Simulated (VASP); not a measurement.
## LuPd: single point with PBEsol

The system is LuPd.

```
Lu Pd
1.0
     3.45994    0.00000    0.00000
     0.00000    3.45994    0.00000
     0.00000    0.00000    3.45994
Lu Pd
1 1
Direct
  0.00000 0.00000 0.00000
  0.50000 0.50000 0.50000
```

```yaml
Program: VASP 6.6.1
Task: single point
Functional: PBEsol
Potentials_or_basis: VASP PAW PBE potentials, release 64 (Lu, Pd)
Cutoff: 520 eV
k_mesh: 8 × 8 × 8
Occupations: methfessel-paxton, width 0.1 eV
Spin: no spin polarisation
Dipole_correction: no
Further_INCAR_settings: ALGO = Normal; EDIFF = 1e-06; NBANDS = 24
```

| Item | Value |
| --- | --- |
| Pressure | -5.6 GPa |
| Band gap on the k mesh | none (metal or under the smearing width) |

Levels at points of the mesh, in eV from the Fermi level:
```tsv
k point	band 15	band 16	band 17	band 18	band 19	band 20
(0.00, 0.00, 0.00)	-2.76	-2.76	-2.76	1.65	1.65	5.64
(0.50, 0.00, 0.00)	-2.89	-2.89	-2.47	-0.91	0.48	2.26
(0.50, 0.50, 0.00)	-3.43	-2.02	-0.78	0.80	0.80	2.03
(0.50, 0.50, 0.50)	-1.99	-1.99	-1.09	-1.09	-1.09	4.18
```

It took 29 s on 1 thread of Intel(R) Xeon(R) Platinum 8375C CPU @ 2.90GHz (Ice Lake), with other jobs on the host, peak memory 0.19 GiB.

Caveat: the PAW data sets were made with another functional, which shifts forces and pressure a little. The run has no spin-orbit coupling, so splittings on Lu are missing.
